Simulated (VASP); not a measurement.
PrIn3, 4 atoms in the cell. Symmetry: Pm-3m, No. 221, cubic system. Conventional cell: a = 4.671 Å, b = 4.671 Å, c = 4.671 Å, α = 90.00°, β = 90.00°, γ = 90.00°. Pr (site symmetry m-3m) has 12 In at 3.30 Å as nearest neighbours. In (site symmetry 4/mmm) is surrounded by 4 Pr at 3.30 Å and 8 In at 3.30 Å. 

* Program: VASP 6.6.1
* Task: single point
* Functional: LDA
* Potentials or basis: VASP PAW PBE potentials, release 64 (Pr_3, In_d), 4f in core
* Cutoff: 520 eV
* k mesh: 6 × 6 × 6
* Occupations: gaussian, width 0.02 eV
* Spin: collinear spin, ferromagnetic start
* Starting moments: [2.0, 0.0, 0.0, 0.0] μB
* Further INCAR settings: ALGO = Normal; EDIFF = 1e-07

Potentials or basis: VASP PAW PBE potentials, release 64 (Pr_3, In_d), 4f in core.

Command:

```console
$ cat potpaw_PBE.64/Pr_3/POTCAR potpaw_PBE.64/In_d/POTCAR > POTCAR
$ mpirun -np 1 vasp_std > vasp.out
```

Hardware: 1 thread of Intel(R) Xeon(R) Platinum 8488C (Sapphire Rapids), with other jobs on the host.

**Question.** How long does it take, and how much memory?

**Answer.** It took 73 s on 1 thread of Intel(R) Xeon(R) Platinum 8488C (Sapphire Rapids) (shared host), peak memory 0.23 GiB. Counts: scf iterations 14, k points 20.
